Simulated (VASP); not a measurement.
## Hf3Ti: structure and properties in VASP

Wanted: the relaxed cell of Hf3Ti and its properties. The steps: rough relaxation of the start cell, full relaxation (PBEsol), density, ELF and potential (PBEsol), band structure (PBEsol), total and projected DOS (PBEsol), band structure (PBEsol + SOC) and electric field gradients (PBEsol). The cell is invented: other elements were put on sites of a known structure type. It may not be a known or stable phase.

Calculated with VASP 6.6.1; PBEsol; plane waves and PAW (Hf_pv, Ti_sv), in the first sound run; inputs show where later runs differ.

## 1. The structure

Before any relaxation, the start is as follows. Symmetry: P-6m2, No. 187, hexagonal system. Conventional cell: a = 3.007 Å, b = 3.007 Å, c = 7.566 Å, α = 90.00°, β = 90.00°, γ = 120.00°. Nearest to Hf lie 12 Hf at 2.88 to 3.01 Å. Nearest to Hf lie 3 Ti at 2.29 Å and 3 Hf at 2.88 Å. Nearest to Ti lie 6 Hf at 2.29 Å. Farther neighbours are not listed.

## 2. Rough relaxation of the start cell

The start is only an estimate, so a cheap relaxation brings it near a minimum before any careful run. PBEsol restores the gradient expansion of exchange and is tuned for the cells of solids.

The input, INCAR:

```
SYSTEM = Hf3Ti
PREC = Normal
ENCUT = 400
EDIFF = 1E-05
NELM = 60
ISMEAR = 1
SIGMA = 0.2
LREAL = .FALSE.
ALGO = Fast
GGA = PS
NBANDS = 27
LORBIT = 11
LWAVE = .FALSE.
LCHARG = .FALSE.
KPAR = 2
IBRION = 2
NSW = 40
ISIF = 3
EDIFFG = -0.04
```

The input, POSCAR:

```
Hf3Ti
1.0
    3.0069887300      0.0000000000      0.0000000000
   -1.5034943600      2.6041286300      0.0000000000
    0.0000000000      0.0000000000      7.5656822100
Hf Ti
3 1
Direct
    0.3333333300      0.6666666700      0.5000000000
    0.0000000000      0.0000000000      0.8033263700
    0.0000000000      0.0000000000      0.1966736300
    0.3333333300      0.6666666700      0.0000000000
```

The input, KPOINTS:

```
Automatic mesh
0
Gamma
6 6 2
0 0 0
```

The projector-augmented-wave data sets are Hf_pv and Ti_sv (PBE family, release 64).

On the command line:

```console
mpirun -np 2 vasp_std
```

The log of the run:

```text
[banner, memory and clock lines left out]
running    2 mpi-ranks, on    1 nodes
 distrk:  each k-point on    1 cores,    2 groups
 distr:  one band on    1 cores,    1 groups

 POSCAR found type information on POSCAR HfTi
 POSCAR found :  2 types and       4 ions
|                                                                             |
|               ----> ADVICE to this user running VASP <----                  |
|                                                                             |
|     You enforced a specific xc type in the INCAR file but a different       |
|     [... a line on the potential file left out ...]
|     I HOPE YOU KNOW WHAT YOU ARE DOING!                                     |
|                                                                             |

 LDA part: xc-table for (Slater+PW92), standard interpolation
 POSCAR, INCAR and KPOINTS ok, starting setup
 FFT: planning ... GRIDC
 FFT: planning ... GRID_SOFT
 FFT: planning ... GRID
 WAVECAR not read
 entering main loop
       N       E                     dE             d eps       ncg     rms          rms(c)
DAV:   1     0.313520267414E+03    0.31352E+03   -0.19995E+04   756   0.144E+03
DAV:   2    -0.669947622811E+01   -0.32022E+03   -0.31265E+03   797   0.420E+02
DAV:   3    -0.351241145104E+02   -0.28425E+02   -0.27451E+02  1282   0.972E+01
DAV:   4    -0.363503007234E+02   -0.12262E+01   -0.12187E+01  1016   0.162E+01
DAV:   5    -0.363749717373E+02   -0.24671E-01   -0.24586E-01  1005   0.231E+00    0.988E+01
RMM:   6    -0.403889153110E+02   -0.40139E+01   -0.36279E+01   948   0.210E+01    0.788E+01
RMM:   7    -0.365506847527E+02    0.38382E+01   -0.27269E+01   928   0.296E+01    0.414E+01
RMM:   8    -0.340627567835E+02    0.24879E+01   -0.91458E+00   889   0.195E+01    0.133E+01
RMM:   9    -0.334438728928E+02    0.61888E+00   -0.10336E+00   890   0.830E+00    0.365E+00
RMM:  10    -0.334373235216E+02    0.65494E-02   -0.36081E-01   983   0.274E+00    0.258E+00
RMM:  11    -0.334540196003E+02   -0.16696E-01   -0.22712E-01  1012   0.203E+00    0.260E+00
RMM:  12    -0.334405435458E+02    0.13476E-01   -0.55991E-02   920   0.145E+00    0.792E-01
RMM:  13    -0.334441540357E+02   -0.36105E-02   -0.28760E-02  1060   0.694E-01    0.996E-01
RMM:  14    -0.334431763649E+02    0.97767E-03   -0.23663E-02   991   0.764E-01    0.314E-01
RMM:  15    -0.334430977562E+02    0.78609E-04   -0.56145E-03   970   0.435E-01    0.252E-01
RMM:  16    -0.334433280668E+02   -0.23031E-03   -0.34718E-03  1012   0.183E-01    0.110E-01
RMM:  17    -0.334434726541E+02   -0.14459E-03   -0.15943E-03   949   0.113E-01    0.604E-02
RMM:  18    -0.334435679373E+02   -0.95283E-04   -0.11243E-03   887   0.785E-02    0.267E-02
RMM:  19    -0.334436458147E+02   -0.77877E-04   -0.85036E-04   791   0.621E-02    0.877E-03
RMM:  20    -0.334436926833E+02   -0.46869E-04   -0.50844E-04   676   0.441E-02    0.833E-03
RMM:  21    -0.334437364729E+02   -0.43790E-04   -0.46780E-04   554   0.314E-02    0.102E-02
RMM:  22    -0.334437591818E+02   -0.22709E-04   -0.26071E-04   461   0.245E-02    0.192E-02
RMM:  23    -0.334437830143E+02   -0.23833E-04   -0.25645E-04   443   0.209E-02    0.179E-02
RMM:  24    -0.334437981724E+02   -0.15158E-04   -0.16323E-04   399   0.187E-02    0.137E-02
RMM:  25    -0.334438117230E+02   -0.13551E-04   -0.14483E-04   407   0.168E-02    0.121E-02
RMM:  26    -0.334438226495E+02   -0.10927E-04   -0.12115E-04   335   0.146E-02    0.140E-02
RMM:  27    -0.334438298802E+02   -0.72307E-05   -0.82237E-05   350   0.142E-02
   1 F= -.33443830E+02 E0= -.33445551E+02  d E =-.334438E+02
 curvature:   0.00 expect dE= 0.000E+00 dE for cont linesearch  0.000E+00
 trial: gam= 0.00000 g(F)=  0.383E+01 g(S)=  0.217E+02 ort = 0.000E+00 (trialstep = 0.100E+01)
 search vector abs. value=  0.256E+02
 bond charge predicted
       N       E                     dE             d eps       ncg     rms          rms(c)
DAV:   1    -0.223711791420E+03   -0.19027E+03   -0.51780E+03   861   0.659E+02    0.173E+02
RMM:   2    -0.119989482195E+03    0.10372E+03   -0.66466E+02   964   0.195E+02    0.219E+02
RMM:   3    -0.902785248961E+02    0.29711E+02   -0.18375E+02  1037   0.701E+01    0.137E+02
RMM:   4    -0.262552139333E+02    0.64023E+02   -0.18171E+02   995   0.668E+01    0.891E+01
RMM:   5    -0.312765045741E+02   -0.50213E+01   -0.62834E+01  1048   0.345E+01    0.705E+01
RMM:   6    -0.346650605559E+02   -0.33886E+01   -0.30323E+01  1010   0.255E+01    0.613E+01
RMM:   7    -0.327180388964E+02    0.19470E+01   -0.16942E+01  1052   0.184E+01    0.250E+01
RMM:   8    -0.346561021677E+02   -0.19381E+01   -0.13761E+01   996   0.199E+01    0.531E+01
RMM:   9    -0.317298873792E+02    0.29262E+01   -0.13256E+01  1054   0.179E+01    0.311E+01
RMM:  10    -0.322351136183E+02   -0.50523E+00   -0.95641E+00  1099   0.963E+00    0.139E+01
RMM:  11    -0.325843956840E+02   -0.34928E+00   -0.36960E+00  1152   0.692E+00    0.127E+01
RMM:  12    -0.328882276139E+02   -0.30383E+00   -0.26899E+00  1093   0.551E+00    0.171E+01
RMM:  13    -0.329972247087E+02   -0.10900E+00   -0.21297E+00  1113   0.436E+00    0.185E+01
RMM:  14    -0.330495458372E+02   -0.52321E-01   -0.16114E+00  1061   0.496E+00    0.177E+01
RMM:  15    -0.334442129476E+02   -0.39467E+00   -0.31994E+00  1129   0.736E+00    0.213E+01
RMM:  16    -0.337268126505E+02   -0.28260E+00   -0.18788E+00  1113   0.401E+00    0.230E+01
RMM:  17    -0.339260859623E+02   -0.19927E+00   -0.16808E+00  1089   0.413E+00    0.169E+01
RMM:  18    -0.335628932699E+02    0.36319E+00   -0.10230E+00  1072   0.413E+00    0.943E+00
RMM:  19    -0.335687294433E+02   -0.58362E-02   -0.82673E-01  1089   0.269E+00    0.807E+00
RMM:  20    -0.335922015057E+02   -0.23472E-01   -0.53868E-01  1106   0.207E+00    0.737E+00
RMM:  21    -0.336121522031E+02   -0.19951E-01   -0.55980E-01  1099   0.177E+00    0.637E+00
RMM:  22    -0.335514331488E+02    0.60719E-01   -0.63326E-01  1122   0.254E+00    0.360E+00
RMM:  23    -0.335630642113E+02   -0.11631E-01   -0.50706E-01  1097   0.181E+00    0.230E+00
RMM:  24    -0.335926512821E+02   -0.29587E-01   -0.35787E-01  1088   0.155E+00    0.205E+00
RMM:  25    -0.336296834979E+02   -0.37032E-01   -0.28113E-01  1064   0.122E+00    0.187E+00
RMM:  26    -0.336535430250E+02   -0.23860E-01   -0.25222E-01  1084   0.112E+00    0.165E+00
RMM:  27    -0.336693753065E+02   -0.15832E-01   -0.19947E-01  1068   0.100E+00    0.148E+00
RMM:  28    -0.336824223906E+02   -0.13047E-01   -0.23898E-01  1088   0.111E+00    0.101E+00
RMM:  29    -0.336985488337E+02   -0.16126E-01   -0.18571E-01  1100   0.998E-01    0.603E-01
RMM:  30    -0.337146511285E+02   -0.16102E-01   -0.16933E-01  1103   0.868E-01    0.369E-01
[...]
RMM:  49    -0.338875150890E+02   -0.77751E-02   -0.84214E-02   931   0.381E-01    0.802E-01
RMM:  50    -0.338956827626E+02   -0.81677E-02   -0.85382E-02   872   0.348E-01    0.755E-01
RMM:  51    -0.339023556800E+02   -0.66729E-02   -0.69793E-02   811   0.321E-01    0.745E-01
RMM:  52    -0.339093807436E+02   -0.70251E-02   -0.70364E-02   991   0.356E-01    0.748E-01
RMM:  53    -0.339152054370E+02   -0.58247E-02   -0.58887E-02   952   0.330E-01    0.813E-01
RMM:  54    -0.339207179419E+02   -0.55125E-02   -0.56408E-02   856   0.301E-01    0.863E-01
RMM:  55    -0.339251019161E+02   -0.43840E-02   -0.45534E-02   823   0.287E-01    0.895E-01
RMM:  56    -0.339292203635E+02   -0.41184E-02   -0.43742E-02   752   0.267E-01    0.912E-01
RMM:  57    -0.339327961728E+02   -0.35758E-02   -0.36050E-02   909   0.284E-01    0.982E-01
RMM:  58    -0.339357650728E+02   -0.29689E-02   -0.33346E-02   792   0.261E-01    0.971E-01
RMM:  59    -0.339383425701E+02   -0.25775E-02   -0.28089E-02   730   0.246E-01    0.965E-01
RMM:  60    -0.339408265790E+02   -0.24840E-02   -0.27178E-02   711   0.235E-01
|                                                                             |
|           W    W    AA    RRRRR   N    N  II  N    N   GGGG   !!!           |
|           W    W   A  A   R    R  NN   N  II  NN   N  G    G  !!!           |
|           W    W  A    A  R    R  N N  N  II  N N  N  G       !!!           |
|           W WW W  AAAAAA  RRRRR   N  N N  II  N  N N  G  GGG   !            |
|           WW  WW  A    A  R   R   N   NN  II  N   NN  G    G                |
|           W    W  A    A  R    R  N    N  II  N    N   GGGG   !!!           |
|                                                                             |
|     The electronic self-consistency was not achieved in the given           |
|     number of steps (NELM). The forces and other quantities evaluated       |
|     might not be reliable so examine the results carefully. If you find     |
|     spurious results, we suggest increasing NELM, if you were close to      |
|     convergence or switching to a different ALGO or adjusting the           |
|     density mixing parameters otherwise.                                    |
|                                                                             |

   2 F= -.33940827E+02 E0= -.33934704E+02  d E =-.496997E+00
[... from here on, the cycles between the ionic steps are left out ...]
   3 F= -.38623680E+02 E0= -.38622257E+02  d E =-.517985E+01
   4 F= -.38630232E+02 E0= -.38629338E+02  d E =-.518640E+01
   5 F= -.39277021E+02 E0= -.39274755E+02  d E =-.646789E+00
   6 F= -.39584135E+02 E0= -.39579899E+02  d E =-.953903E+00
   7 F= -.39586787E+02 E0= -.39583118E+02  d E =-.956555E+00
   8 F= -.39585666E+02 E0= -.39581463E+02  d E =0.112069E-02
 trial-energy change:    0.001121  1 .order    0.003207   -0.047841    0.054254
 step:   0.5494(harm=  0.5156)  dis= 0.00490  next Energy=   -39.598988 (dE=-0.122E-01)
 bond charge predicted
       N       E                     dE             d eps       ncg     rms          rms(c)
DAV:   1    -0.397156173235E+02   -0.12996E+00   -0.34862E+00   940   0.159E+01    0.474E+00
RMM:   2    -0.397627913667E+02   -0.47174E-01   -0.73639E-01   918   0.551E+00    0.554E+00
RMM:   3    -0.396297874010E+02    0.13300E+00   -0.17839E-01   900   0.266E+00    0.267E+00
RMM:   4    -0.395988132735E+02    0.30974E-01   -0.58271E-02   935   0.151E+00    0.768E-01
RMM:   5    -0.395969923091E+02    0.18210E-02   -0.23197E-02  1012   0.847E-01    0.355E-01
RMM:   6    -0.395976103751E+02   -0.61807E-03   -0.67259E-03  1123   0.424E-01    0.269E-01
RMM:   7    -0.395982692767E+02   -0.65890E-03   -0.33489E-03  1052   0.240E-01    0.258E-01
RMM:   8    -0.395982979020E+02   -0.28625E-04   -0.24103E-03  1065   0.192E-01    0.519E-02
RMM:   9    -0.395983482839E+02   -0.50382E-04   -0.71642E-04   973   0.105E-01    0.684E-02
RMM:  10    -0.395983993804E+02   -0.51097E-04   -0.41403E-04   826   0.708E-02    0.385E-02
RMM:  11    -0.395984227541E+02   -0.23374E-04   -0.21934E-04   756   0.525E-02    0.136E-02
RMM:  12    -0.395984365043E+02   -0.13750E-04   -0.15713E-04   675   0.389E-02    0.108E-02
RMM:  13    -0.395984447301E+02   -0.82258E-05   -0.87502E-05   566   0.303E-02
   9 F= -.39598445E+02 E0= -.39594310E+02  d E =-.116581E-01
 curvature:  -0.30 expect dE=-0.153E-03 dE for cont linesearch -0.694E-05
 trial: gam= 0.05395 g(F)=  0.759E-04 g(S)=  0.437E-03 ort =-0.108E-02 (trialstep = 0.990E+00)
 search vector abs. value=  0.543E-03
 reached required accuracy - stopping structural energy minimisation
```

It took 36 s on 2 MPI ranks of Intel Xeon 6975P-C (Granite Rapids), shared host; peak memory 0.27 GiB.

Lines that name or quote the potential files are left out of all logs, and their timing lines are given in words.

OUTCAR, selected parts (step 2):

```text
ion  position               nearest neighbor table
   1  0.333  0.667  0.500-   2 2.88   3 2.88   2 2.88   3 2.88   2 2.88   3 2.88
   2  0.000  0.000  0.803-   4 2.29   4 2.29   4 2.29   1 2.88   1 2.88   1 2.88   3 2.98
   3  0.000  0.000  0.197-   4 2.29   4 2.29   4 2.29   1 2.88   1 2.88   1 2.88   2 2.98
   4  0.333  0.667  0.000-   2 2.29   3 2.29   2 2.29   3 2.29   2 2.29   3 2.29

  LATTYP: Found a hexagonal cell.
 ALAT       =     3.0069887300
 C/A-ratio  =     2.5160327787

 Subroutine GETGRP returns: Found 12 space group operations
 (whereof 12 operations were pure point group operations)

The static configuration has the point symmetry D_3h.

 Found     14 irreducible k-points:

   k-points           NKPTS =     14   k-points in BZ     NKDIM =     14   number of bands    NBANDS=     27

   dimension x,y,z NGX =    16 NGY =   16 NGZ =   40
   dimension x,y,z NGXF=    32 NGYF=   32 NGZF=   80

   ENCUT  =  400.0 eV  29.40 Ry    5.42 a.u.   4.90  4.90 12.34*2*pi/ulx,y,z

   NELECT =      42.0000    total number of electrons

 k-points in reciprocal lattice and weights: Automatic mesh
   0.00000000  0.00000000  0.00000000       0.014
   0.16666667 -0.00000000  0.00000000       0.083
   0.33333333 -0.00000000  0.00000000       0.083
   0.50000000 -0.00000000  0.00000000       0.042
   0.16666667  0.16666667  0.00000000       0.083
   0.33333333  0.16666667  0.00000000       0.167
   0.33333333  0.33333333  0.00000000       0.028
   0.00000000  0.00000000  0.50000000       0.014
   0.16666667 -0.00000000  0.50000000       0.083
[...]
0.33333333  0.16666667  0.50000000       0.167
   0.33333333  0.33333333  0.50000000       0.028

 average (electrostatic) potential at core
       1 -35.9659       2 -35.9450       3 -35.9450       4 -74.9386

 E-fermi :   5.7962

 k-point     1 :       0.0000    0.0000    0.0000
  band No.  band energies     occupation
    ...
     14      -1.5748      2.00000
     15       0.1978      2.00000
     16       0.8271      2.00000
     17       2.3904      2.00000
     18       5.8233      0.77248
     19       5.9073      0.20162
     20       6.3766     -0.00032
     21       6.3766     -0.00032
     22       6.5691     -0.00000
     23       6.5691     -0.00000
    ...

 k-point     2 :       0.1667   -0.0000    0.0000
  band No.  band energies     occupation
    ...
     17       3.0197      2.00000
     18       5.3002      2.00253
     19       5.3223      2.00407
     20       5.6009      2.04495
     21       5.6772      1.83545
     22       6.3584     -0.00052
     23       6.5448     -0.00000
     24       6.7907     -0.00000
     25       6.7940     -0.00000
     26       6.9326     -0.00000
    ...

 k-point     3 :       0.3333   -0.0000    0.0000
  band No.  band energies     occupation
    ...
     17       3.4962      2.00000
     18       4.0790      2.00000
     19       4.8693      2.00000
     20       4.8769      2.00000
     21       5.1231      2.00002
     22       6.3176     -0.00142
     23       6.4794     -0.00002
     24       6.4971     -0.00001
     25       6.7017     -0.00000
     26       7.7511     -0.00000
    ...

  Total       -0.1290790     -0.1290790      0.0536422     -0.0000000      0.0000000      0.0000000
  in kB       -2.5401480     -2.5401480      1.0556253     -0.0000000      0.0000000      0.0000000
  external PRESSURE =      -1.3415569 kB  Pullay stress =       0.0000000 kB

  energy-cutoff  :      400.00
  volume of cell :       81.42
      direct lattice vectors                 reciprocal lattice vectors
     3.105918802 -0.000000000  0.000000000     0.321965919  0.185887109 -0.000000000
    -1.552959396  2.689804585 -0.000000000     0.000000000  0.371774219 -0.000000000
     0.000000000  0.000000000  9.745325175    -0.000000000 -0.000000000  0.102613302

 POSITION                                       TOTAL-FORCE (eV/Angst)
 -----------------------------------------------------------------------------------
     -0.00000      1.79320      4.87266         0.000000      0.000000     -0.000000
      0.00000      0.00000      7.39736         0.000000     -0.000000      0.028042
      0.00000      0.00000      2.34797        -0.000000     -0.000000     -0.028042
     -0.00000      1.79320      0.00000         0.000000      0.000000     -0.000000
 -----------------------------------------------------------------------------------
    total drift:                                0.000034     -0.000019      0.000000

  FREE ENERGIE OF THE ION-ELECTRON SYSTEM (eV)
  ---------------------------------------------------
  free  energy   TOTEN  =       -39.5984447301 eV

  energy  without entropy=      -39.5860416491  energy(sigma->0) =      -39.59431037

 reached required accuracy - stopping structural energy minimisation

 total charge
# of ion       s       p       d       tot
------------------------------------------
    1        0.408   6.404   1.641   8.453
    2        0.411   6.407   1.636   8.455
    3        0.411   6.407   1.636   8.455
    4        2.230   6.110   1.868  10.208
--------------------------------------------------
tot          3.461  25.328   6.782  35.571

[... 3 further parts left out ...]
```

The k-mesh is coarse for a metal. Harder data sets than Hf_pv exist (the GW ones), and pressures, volumes and forces can shift noticeably with them. This relaxation is a rough one on cheap settings, only to bring the start near its minimum. The PAW data sets were made with PBE, which is usual practice but a small mismatch for other functionals. After so large a change of volume the plane waves of the start cell no longer fit, so the final stress carries a basis-set error. The run keeps the 12 symmetry operations of its start, so it cannot find a distortion of lower symmetry.

Step by step:

| step | energy less that of the first step (eV) | largest force (eV/Å) | pressure (GPa) | volume (Å³) |
| --- | --- | --- | --- | --- |
| 1 | 0.0000 | 6.3034 | 65.75 | 59.24 |
| 2 | -0.4970 | 0.2650 | -24.46 | 127.97 |
| 3 | -5.1799 | 1.6330 | -5.19 | 87.03 |
| 4 | -5.1864 | 1.6845 | -3.32 | 85.76 |
| 5 | -5.8332 | 1.0807 | -1.82 | 83.25 |
| 6 | -6.1403 | 0.1053 | 1.56 | 80.22 |
| 7 | -6.1430 | 0.0189 | 2.11 | 79.85 |
| 8 | -6.1418 | 0.0602 | -2.48 | 83.00 |
| 9 | -6.1546 | 0.0280 | -0.13 | 81.42 |

| cell as run | before | after | change |
| --- | --- | --- | --- |
| a (Å) | 3.007 | 3.106 | +3.3 % |
| b (Å) | 3.007 | 3.106 | +3.3 % |
| c (Å) | 7.566 | 9.745 | +28.8 % |
| volume (Å³/atom) | 14.81 | 20.35 | +37.4 % |

The atoms that moved most (Å, as changes of fractional coordinates times the final cell):

| atom | dx | dy | dz | length |
| --- | --- | --- | --- | --- |
| Hf3 | 0.000 | 0.000 | 0.431 | 0.431 |
| Hf2 | 0.000 | 0.000 | -0.431 | 0.431 |

The relaxed structure:

```xyz
4
Lattice="3.1059 0.0000 0.0000 -1.5530 2.6898 0.0000 0.0000 0.0000 9.7453" Properties=species:S:1:pos:R:3 pbc="T T T"
Hf    0.0000    1.7932    4.8727
Hf    0.0000    0.0000    7.3974
Hf    0.0000    0.0000    2.3480
Ti    0.0000    1.7932    0.0000
```

This step gave:

| Property | Result |
| --- | --- |
| electrons | 42 |
| bands | 27 |
| irreducible k-points | 14 |
| symmetry operations | 12 |
| free energy (TOTEN) | -39.60 eV |
| energy at zero smearing | -39.59 eV |
| Fermi energy | 5.796 eV |
| pressure | -0.1342 GPa |
| metallic | yes |
| SCF cycles over all ionic steps | 252 |

It ends with a largest force of 0.028 eV/Å and a pressure of -0.13 GPa.

(Continued in part 2 of 6.)

[Lines on the potential files, build, host, timing and source positions are cut from VASP's logs without a mark.]

[Logs are printed without paths, hosts, clocks, repeated set-up lines and the standing remarks that a program may print on its own settings, such as how far it seeks lower states.]

[Hosts, paths, dates, database ids (printed as entryN), source tags and the programs' standing remarks are cut or masked in the printed files.]

[A measured line is paired with the nearest computed mode of its activity, which favours agreement.]

[In band tables of VASP the shares of atoms and orbitals are scaled to a sum of 1 inside the atoms' spheres.]
